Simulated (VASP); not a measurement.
# HgPt (P4/mmm) in VASP: notebook, part 2 of 2

VASP 6.6.1. Earlier steps stand in the parts before.

### 5 Relaxation of cell and atoms, PBEsol, target pressure -3 GPa, at which the enthalpy is minimised

This run uses another cell than the first one, of 17.65 Å³/atom.

Input file INCAR:

```
SYSTEM = HgPt
PREC     = Accurate       ! precision mode
ENCUT    = 600            ! plane-wave cutoff, eV
EDIFF    = 1E-6           ! SCF threshold, eV
ISMEAR   = 0              ! smearing method
SIGMA    = 0.1            ! smearing width, eV
LREAL    = .FALSE.        ! projectors in reciprocal space
LASPH    = .TRUE.         ! aspherical terms in the spheres
NELM     = 80             ! most SCF steps
ALGO     = Fast           ! electronic algorithm
ISIF     = 3              ! what is computed and relaxed
LWAVE    = .FALSE.        ! write WAVECAR
LCHARG   = .FALSE.        ! write CHGCAR
GGA      = PS             ! functional
IBRION   = 2              ! ionic algorithm
NSW      = 70             ! ionic steps
EDIFFG   = -0.008         ! ionic threshold
PSTRESS  = -30.0
```

Input file KPOINTS:

```
regular mesh
0
G
  14 14 12
  0 0 0
```

Input file POSCAR:

```
HgPt
1.0
    3.0052805338      0.0000000000      0.0000000000
    0.0000000000      3.0052805338      0.0000000000
    0.0000000000      0.0000000000      3.9084450703
Hg Pt
1 1
Direct
    0.0000000000      0.0000000000      0.0000000000
    0.5000000000      0.5000000000      0.5000000000
```

Potentials or basis: VASP PAW PBE potentials, release 64 (Hg, Pt).

Run with:

```bash
$ cat potpaw_PBE.64/Hg/POTCAR potpaw_PBE.64/Pt/POTCAR > POTCAR
$ mpirun -np 1 vasp_std > vasp.out
```

OUTCAR:

```text
SYSTEM = HgPt
   PREC = Accurate
   ENCUT = 600
   EDIFF = 1E-6
   ISMEAR = 0
   LREAL = .FALSE.
   LASPH = .TRUE.
   NELM = 80
   ISIF = 3
   GGA = PS
   IBRION = 2
   NSW = 70
   EDIFFG = -0.008
   PSTRESS = -30.0

 ion  position               nearest neighbor table
   1  0.000  0.000  0.000-   2 2.89   2 2.89   2 2.89   2 2.89   2 2.89   2 2.89   2 2.89   2 2.89

   2  0.500  0.500  0.500-   1 2.89   1 2.89   1 2.89   1 2.89   1 2.89   1 2.89   1 2.89   1 2.89

  LATTYP: Found a simple tetragonal cell.
 ALAT       =     3.0052805338
 C/A-ratio  =     1.3005258665

  Lattice vectors:

 A1 = (   3.0052805338,   0.0000000000,   0.0000000000)
 A2 = (   0.0000000000,   3.0052805338,   0.0000000000)
 A3 = (   0.0000000000,   0.0000000000,   3.9084450703)

Analysis of symmetry for initial positions (statically):
=====================================================================
 Subroutine PRICEL returns:
 Original cell was already a primitive cell.

[... 377 lines left out ...]

 k-point     1 :       0.0000    0.0000    0.0000
  band No.  band energies     occupation
      1      -3.5413      2.00000
      2      -1.7773      2.00000
      3      -1.5629      2.00000
      4      -0.1436      2.00000
      5      -0.1436      2.00000
      6       0.4516      2.00000
      7       2.9795      2.00000
      8       3.8052      2.00000
      9       5.6056      2.00000
     10       5.6056      2.00000
     11       5.9085      2.00000
     12       8.1668      0.00000
     13      12.9020      0.00000
     14      15.1608      0.00000
[... 401 lines left out ...]
      2      -0.9316      2.00000
      3      -0.8028      2.00000
      4      -0.5270      2.00000
      5      -0.4948      2.00000
      6       0.8947      2.00000
      7       3.8301      2.00000
      8       3.9139      2.00000
      9       4.1150      2.00000
     10       5.0143      2.00000
     11       5.2520      2.00000
     12       8.7768      0.00000
     13      12.9246      0.00000
     14      14.2810      0.00000
     15      16.4423      0.00000

 [... further k-points ...]
[... 5 lines left out ...]
  --------------------------------------------------------------------------------------
  -------------------------------------------------------------------------------------
  Total       -0.6635653     -0.6635653     -0.6595488      0.0000000      0.0000000      0.0000000
  in kB      -30.2193037    -30.2193037    -30.0363916      0.0000000      0.0000000      0.0000000
  external PRESSURE =      -0.1583330 kB  Pullay stress =     -30.0000000 kB
[... 21 lines left out ...]
  energy  without entropy=       -7.5289577310  energy(sigma->0) =       -7.53033425

  enthalpy is  TOTEN    =        -8.1904604879 eV   P V=       -0.6587497096

 reached required accuracy - stopping structural energy minimisation
```

OSZICAR:

```text
N       E                     dE             d eps       ncg     rms          rms(c)
DAV:   1     0.160049565134E+03    0.16005E+03   -0.13113E+04  7664   0.163E+03
DAV:   2    -0.461050479283E+01   -0.16466E+03   -0.15790E+03  8050   0.351E+02
[... 39 lines left out ...]
   5 F= -.81904371E+01 E0= -.81890609E+01  d E =-.189634E-04
       N       E                     dE             d eps       ncg     rms          rms(c)
DAV:   1    -0.753209132922E+01   -0.36285E-03   -0.30526E-02  7931   0.151E+00    0.106E-01
RMM:   2    -0.753182335409E+01    0.26798E-03   -0.11909E-04  7560   0.103E-01    0.560E-02
RMM:   3    -0.753171058397E+01    0.11277E-03   -0.11891E-04  7560   0.899E-02    0.141E-02
RMM:   4    -0.753171077831E+01   -0.19434E-06   -0.45660E-06  6130   0.209E-02
   6 F= -.81904605E+01 E0= -.81890840E+01  d E =-.423977E-04
```

CONTCAR:

```text
HgPt
   1.00000000000000
     2.9981228390233841    0.0000000000000000    0.0000000000000000
     0.0000000000000000    2.9981228390233841    0.0000000000000001
     0.0000000000000000   -0.0000000000000000    3.9139107568787930
  Hg              Pt
     1     1
Direct
     0.0000000000000000    0.0000000000000000    0.0000000000000000
     0.5000000000000000    0.5000000000000000    0.5000000000000000

  0.00000000E+00  0.00000000E+00  0.00000000E+00
  0.00000000E+00  0.00000000E+00  0.00000000E+00
```

Run time: 7 min. Hardware: 1 thread of Intel Xeon 8259CL, shared host; peak memory 0.32 GiB.

What came out:

```yaml
Free_energy: -7.5317 eV
Relaxed_volume: 17.59 Å³/atom
Relaxed_cell: a = 2.998 Å, b = 2.998 Å, c = 3.914 Å, α = 90.00°, β = 90.00°, γ = 90.00°
Space_group_after_relaxing_to_0.1_Å: P4/mmm (No. 123)
Energy_change_on_relaxing_the_run_minimises_the_enthalpy: -1.2 meV/atom
Ionic_steps: 6
Pressure_after_relaxing: -3.0 GPa
Band_gap_on_the_k_mesh: zero (bands 11 and 12 overlap by 3.78 eV)
```

The path:
```csv
step,energy change (eV),largest force (eV/Å),pressure (GPa),volume (Å³)
1,0.0000,0.0000,-3.52,35.30
2,-0.0053,0.0000,-2.21,35.01
3,-0.0026,0.0000,-2.96,35.17
4,-0.0025,0.0000,-2.99,35.18
5,-0.0025,0.0000,-3.00,35.18
6,-0.0025,0.0000,-3.02,35.18
```

Final structure:
```
CELL_PARAMETERS angstrom
2.99812 0.00000 0.00000
0.00000 2.99812 0.00000
0.00000 0.00000 3.91391
ATOMIC_POSITIONS crystal
Hg 0.00000 0.00000 0.00000
Pt 0.50000 0.50000 0.50000
```

Caveat: the cell is relaxed towards a set pressure, so the run minimises the enthalpy, not the energy; the PAW data sets were made with another functional, which shifts forces and pressure a little; spin-orbit coupling is left out, which moves the levels of the heavy elements.

### 6 The runs side by side

```csv
cell,k mesh,gap on the mesh (eV),pressure (GPa)
"relaxed to 8 GPa from a = 2.936, b = 2.936, c = 3.819 Å, 2 atoms",14 × 14 × 12,none,7.9
"relaxed to 3 GPa from a = 2.949, b = 2.949, c = 3.835 Å, 2 atoms",14 × 14 × 12,none,3.0
"relaxed to 60 GPa from a = 2.780, b = 2.780, c = 3.633 Å, 2 atoms",16 × 16 × 12,none,60.0
"relaxed to -3 GPa from a = 3.005, b = 3.005, c = 3.908 Å, 2 atoms",14 × 14 × 12,none,-3.0
```

Alike in all rows: task relaxation of cell and atoms; level PBEsol; potentials or basis VASP PAW PBE potentials, release 64 (Hg, Pt); no spin polarisation; cutoff (eV) 600; smearing gaussian 0.1 eV.

Caveats: the cell is relaxed towards a set pressure, so the run minimises the enthalpy, not the energy; the PAW data sets were made with another functional, which shifts forces and pressure a little; spin-orbit coupling is left out, which moves the levels of the heavy elements.

Total energies depend on the potentials used, so only differences within one code and one set of settings carry meaning.
